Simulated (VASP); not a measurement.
# BPd2 (Pnnm) in VASP: a series of runs

The runs below take BPd2 through single point, with r2SCAN.

All numbers are computed with VASP 6.6.1; they aren't measurements. Logs are shortened: lines on timing, memory, paths and dates and some standing lists are left out, and cuts for length are marked.

## (1) The cell of the first run

The structure is orthorhombic, space group Pnnm (No. 58). The conventional cell has a = 4.755 Å, b = 5.163 Å, c = 3.170 Å, α = 90.00°, β = 90.00°, γ = 90.00°. B (site symmetry 2/m) has 6 Pd at 2.12 to 2.15 Å within 2.8 Å. Within 3.2 Å of Pd (site symmetry m) lie 3 B at 2.12 to 2.15 Å and 12 Pd at 2.82 to 3.17 Å.

## (2) Single point, r2SCAN

The input, POSCAR:

```
BPd2
1.0
    4.7548238500      0.0000000000      0.0000000000
    0.0000000000      5.1628931300      0.0000000000
    0.0000000000      0.0000000000      3.1700434100
B Pd
2 4
Direct
    0.0000000000      0.0000000000      0.0000000000
    0.5000000000      0.5000000000      0.5000000000
    0.2580801301      0.3427070553      0.0000000000
    0.7419198699      0.6572929447      0.0000000000
    0.7580801301      0.1572929447      0.5000000000
    0.2419198699      0.8427070553      0.5000000000
```

The input, INCAR.step1:

```
PREC = Accurate
ENCUT = 520
ISMEAR = -1
SIGMA = 0.1
LREAL = F
LASPH = T
NELM = 100
NBANDS = 32
GGA = PE
ALGO = Normal
EDIFF = 1E-4
LWAVE = T
LCHARG = F
```

The input, INCAR.step2:

```
PREC = Accurate
ENCUT = 520
EDIFF = 1E-6
ISMEAR = -1
SIGMA = 0.1
LREAL = F
LASPH = T
NELM = 100
ALGO = Normal
ISIF = 2
LWAVE = F
LCHARG = F
METAGGA = R2SCAN
LMIXTAU = T
NBANDS = 32
ISTART = 1
```

The input, KPOINTS:

```
regular mesh
0
Gamma
  7 7 11
```

Potentials or basis: VASP PAW PBE potentials, release 64 (B, Pd).

Started as:

```console
> cat potpaw_PBE.64/B/POTCAR potpaw_PBE.64/Pd/POTCAR > POTCAR
> cp INCAR.step1 INCAR
> mpirun -np 1 vasp_std > vasp.out
> cp INCAR.step2 INCAR
> mpirun -np 1 vasp_std > vasp.out
```

OUTCAR:

```text
PREC = Accurate
   ENCUT = 520
   EDIFF = 1E-6
   ISMEAR = -1
   LREAL = F
   LASPH = T
   NELM = 100
   ISIF = 2
   METAGGA = R2SCAN
   ISTART = 1

 ion  position               nearest neighbor table
   1  0.000  0.000  0.000-   5 2.12   6 2.12   5 2.12   6 2.12   3 2.15   4 2.15
   2  0.500  0.500  0.500-   3 2.12   4 2.12   3 2.12   4 2.12   5 2.15   6 2.15
   3  0.258  0.343  0.000-   2 2.12   2 2.12   1 2.15   4 2.82   4 2.94   5 3.01   5 3.01   5 3.01
                             5 3.01   6 3.03   6 3.03   6 3.03   6 3.03
   4  0.742  0.657  0.000-   2 2.12   2 2.12   1 2.15   3 2.82   3 2.94   6 3.01   6 3.01   6 3.01
                             6 3.01   5 3.03   5 3.03   5 3.03   5 3.03
   5  0.758  0.157  0.500-   1 2.12   1 2.12   2 2.15   6 2.82   6 2.94   3 3.01   3 3.01   3 3.01
                             3 3.01   4 3.03   4 3.03   4 3.03   4 3.03
   6  0.242  0.843  0.500-   1 2.12   1 2.12   2 2.15   5 2.82   5 2.94   4 3.01   4 3.01   4 3.01
                             4 3.01   3 3.03   3 3.03   3 3.03   3 3.03

  LATTYP: Found a simple orthorhombic cell.
 ALAT       =     3.1700434100
 B/A-ratio  =     1.4999238922
 C/A-ratio  =     1.6286506089

  Lattice vectors:

 A1 = (   0.0000000000,   0.0000000000,   3.1700434100)
 A2 = (   4.7548238500,   0.0000000000,   0.0000000000)
 A3 = (   0.0000000000,   5.1628931300,   0.0000000000)

Analysis of symmetry for initial positions (statically):
=====================================================================
 Subroutine PRICEL returns:
 Original cell was already a primitive cell.

 Routine SETGRP: Setting up the symmetry group for a
 simple orthorhombic supercell.

 Subroutine GETGRP returns: Found  8 space group operations
 (whereof  4 operations were pure point group operations)
 out of a pool of  8 trial point group operations.

The static configuration has the point symmetry C_2h.
 The point group associated with its full space group is D_2h.

Analysis of symmetry for dynamics (positions and initial velocities):
=====================================================================
 Subroutine PRICEL returns:
 Original cell was already a primitive cell.

 Routine SETGRP: Setting up the symmetry group for a
 simple orthorhombic supercell.

 Subroutine GETGRP returns: Found  8 space group operations
 (whereof  4 operations were pure point group operations)
 out of a pool of  8 trial point group operations.

The dynamic configuration has the point symmetry C_2h.
 The point group associated with its full space group is D_2h.

 Subroutine INISYM returns: Found  8 space group operations
 (whereof  4 operations are pure point group operations),
 and found     1 'primitive' translations
[... 108 lines left out ...]
   NFREE  =      0    steps in history (QN), initial steepest desc. (CG)
   ISIF   =      2    stress and relaxation
   ISYM   =      2    0-nonsym 1-usesym 2-fastsym
   POTIM  = 0.5000    time-step for ionic-motion
   TEBEG  =    0.0;   TEEND  =   0.0 temperature during run
   PSTRESS=    0.0 pullay stress
   NELECT =      46.0000    total number of electrons
   NUPDOWN=      -1.0000    fix difference up-down
   EMIN   =  10.00;   EMAX   =-10.00  energy-range for DOS
   EFERMI =   0.00;   METHOD = LEGACY
   ISMEAR =    -1;   SIGMA  =   0.10  broadening in eV -4-tet -1-fermi 0-gaus
   EFERMI_NEDOS =   21; number of points for ismear=-14 and -15
   IALGO  =     38    algorithm
   IMIX   =      4    mixing-type and parameters
     AMIX     =   0.40;   BMIX     =  1.00
     AMIX_MAG =   1.60;   BMIX_MAG =  1.00
  volume/ion in A,a.u.               =      12.97        87.53
  Fermi-wavevector in a.u.,A,eV,Ry     =   1.373925  2.596343 25.683327  1.887671
  Thomas-Fermi vector in A             =   2.499398
   LORBIT       =      0    0 simple, 1 ext, 2 COOP (PROOUT), +10 PAW based schemes
   METAGGA = R2SCAN    functional components
   LHFCALC =     F    Hartree Fock is set to
   AEXX    =    0.0000 exact exchange contribution
   IVDW    =     0    specifies the selected vdW correction
   LEPSILON=     F    determine dielectric tensor
   LRPA    =     F    only Hartree local field effects (RPA)
 non-spin polarized calculation
  energy-cutoff  :      520.00
  volume of cell :       77.82
 maximum number of plane-waves:      2114
 NGX is ok and might be reduce to    36
   NGX = 17   NGY = 19   NGZ = 11

 number of electron      45.9999993 magnetization

 Free energy of the ion-electron system (eV)
  ---------------------------------------------------
  ext. energy  EPLUGINS =         0.00000000
  ---------------------------------------------------
  free energy    TOTEN  =      -108.18963638 eV

  energy without entropy =     -108.13146224  energy(sigma->0) =     -108.16054931

 E-fermi :   8.8596     XC(G=0): -13.4189

 val. band max:        8.8588006942   @ k =   0.1429   0.0000   0.0909
 cond. band min:       8.8621561648   @ k =   0.4286   0.2857   0.3636
 fundamental gap:      0.0033554706
 Fermi energy:         8.8595554291

 k-point     1 :       0.0000    0.0000    0.0000
  band No.  band energies     occupation
      1      -2.1618      2.00000
      2       0.4919      2.00000
      3       2.0715      2.00000
      4       2.5137      2.00000
      5       2.6174      2.00000
      6       3.4651      2.00000
[... 829 lines left out ...]
     31      18.8038      0.00000
     32      18.9023      0.00000

 [... further k-points ...]

------------------------ aborting loop because EDIFF is reached ----------------------------------------

  FORCE on cell =-STRESS in cart. coord.  units (eV):
  Direction    XX          YY          ZZ          XY          YZ          ZX
  --------------------------------------------------------------------------------------
  -------------------------------------------------------------------------------------
  Total       -1.5127252     -1.5259380     -1.4217393      0.0000000      0.0000000      0.0000000
  in kB      -31.1442474    -31.4162755    -29.2710134      0.0000000      0.0000000      0.0000000
  external PRESSURE =     -30.6105121 kB  Pullay stress =       0.0000000 kB

 VOLUME and BASIS-vectors are now :
 -----------------------------------------------------------------------------
  energy-cutoff  :      520.00
  volume of cell :       77.82
      direct lattice vectors                 reciprocal lattice vectors
     4.754823850  0.000000000  0.000000000     0.210312733  0.000000000  0.000000000
     0.000000000  5.162893130  0.000000000     0.000000000  0.193689851  0.000000000
     0.000000000  0.000000000  3.170043410     0.000000000  0.000000000  0.315453093

 POSITION                                       TOTAL-FORCE (eV/Angst)
 -----------------------------------------------------------------------------------
      0.00000      0.00000      0.00000         0.000000      0.000000      0.000000
      2.37741      2.58145      1.58502         0.000000      0.000000      0.000000
      1.22713      1.76936      0.00000        -0.005084     -0.000573      0.000000
      3.52770      3.39353      0.00000         0.005084      0.000573      0.000000
      3.60454      0.81209      1.58502        -0.005084      0.000573      0.000000
      1.15029      4.35081      1.58502         0.005084     -0.000573     -0.000000
 -----------------------------------------------------------------------------------
    total drift:                                0.000000      0.000000     -0.000000

  FREE ENERGIE OF THE ION-ELECTRON SYSTEM (eV)
  ---------------------------------------------------
  free  energy   TOTEN  =      -108.1896363845 eV

  energy  without entropy=     -108.1314622404  energy(sigma->0) =     -108.16054931
```

OSZICAR.step1:

```text
N       E                     dE             d eps       ncg     rms          rms(c)
DAV:   1     0.281311018359E+03    0.28131E+03   -0.23306E+04  6144   0.141E+03
DAV:   2    -0.299902727309E+02   -0.31130E+03   -0.29106E+03  6728   0.315E+02
DAV:   3    -0.395946377614E+02   -0.96044E+01   -0.94403E+01  7288   0.582E+01
DAV:   4    -0.396834623560E+02   -0.88825E-01   -0.88797E-01  6904   0.556E+00
DAV:   5    -0.396848516800E+02   -0.13893E-02   -0.13892E-02  7416   0.733E-01    0.225E+01
DAV:   6    -0.362210787817E+02    0.34638E+01   -0.14393E+01  6952   0.297E+01    0.723E+00
DAV:   7    -0.359681534167E+02    0.25293E+00   -0.18356E+00  6592   0.109E+01    0.506E+00
DAV:   8    -0.359337150705E+02    0.34438E-01   -0.56729E-02  7104   0.134E+00    0.117E+00
DAV:   9    -0.359276907154E+02    0.60244E-02   -0.15018E-02  7136   0.985E-01    0.112E-01
DAV:  10    -0.359277638382E+02   -0.73123E-04   -0.94640E-04  7072   0.196E-01
   1 F= -.35927764E+02 E0= -.35897443E+02  d E =-.606414E-01
```

Run time: 13 min. Hardware: 1 thread of Intel Xeon 8259CL, shared host; peak memory 0.32 GiB.

What came out:

```yaml
Free_energy: -108.1896 eV
Pressure: -3.1 GPa
Largest_force: 0.005 eV/Å
Band_gap_on_the_k_mesh: zero (bands 23 and 24 overlap by 2.38 eV)
```

Forces on the atoms (eV/Å):
```
B    0.000  0.000  0.000
B    0.000  0.000  0.000
Pd  -0.005 -0.001  0.000
Pd   0.005  0.001  0.000
Pd  -0.005  0.001  0.000
Pd   0.005 -0.001  0.000
```

Levels at points of the mesh, in eV from the Fermi level:
```tsv
k point	band 21	band 22	band 23	band 24	band 25	band 26
(0.00, 0.00, 0.00)	-1.79	-1.71	0.01	1.08	1.66	2.82
```

Caveat: the cell stands under tension; the PAW data sets were made with another functional, which shifts forces and pressure a little.

## (3) Single point, r2SCAN

This run uses another cell than the first one, of 13.22 Å³/atom.

The input, POSCAR:

```
BPd2
1.0
    4.7857002000      0.0000000000      0.0000000000
    0.0000000000      5.1964193500      0.0000000000
    0.0000000000      0.0000000000      3.1906286900
B Pd
2 4
Direct
    0.0000000000      0.0000000000      0.0000000000
    0.5000000000      0.5000000000      0.5000000000
    0.2608910345      0.3415500882      0.0000000000
    0.7391089655      0.6584499118      0.0000000000
    0.7608910345      0.1584499118      0.5000000000
    0.2391089655      0.8415500882      0.5000000000
```

INCAR.step1 is that of step 2.

INCAR.step2 is that of step 2.

KPOINTS is that of step 2.

Potentials or basis: VASP PAW PBE potentials, release 64 (B, Pd).

Started as:

```console
> cat potpaw_PBE.64/B/POTCAR potpaw_PBE.64/Pd/POTCAR > POTCAR
> cp INCAR.step1 INCAR
> mpirun -np 1 vasp_std > vasp.out
> cp INCAR.step2 INCAR
> mpirun -np 1 vasp_std > vasp.out
```

Wall time 14 min (1 thread of Intel Xeon 8259CL, shared host); peak memory 0.33 GiB.

Results (log left out):

| Quantity | Value |
| --- | --- |
| Free energy | -108.1461 eV |
| Pressure | -6.1 GPa |
| Largest force | 0.005 eV/Å |
| Band gap on the k mesh | zero (bands 23 and 24 overlap by 2.33 eV) |

Forces in eV/Å, atoms in the order of the input:
```
B    0.000  0.000  0.000
B    0.000  0.000  0.000
Pd  -0.005 -0.003  0.000
Pd   0.005  0.003  0.000
Pd  -0.005  0.003  0.000
Pd   0.005 -0.003  0.000
```

Stress tensor (GPa, compression positive):
```
-6.07  0.00  0.00
 0.00 -6.25  0.00
 0.00  0.00 -6.02
```

Levels at points of the mesh, in eV from the Fermi level:
| k point | band 20 | band 21 | band 22 | band 23 | band 24 | band 25 | band 26 | band 27 |
| --- | --- | --- | --- | --- | --- | --- | --- | --- |
| (0.00, 0.00, 0.00) | -1.81 | -1.74 | -1.70 | 0.07 | 1.14 | 1.65 | 2.83 | 2.85 |

Caveat: the cell stands under tension; the PAW data sets were made with another functional, which shifts forces and pressure a little.
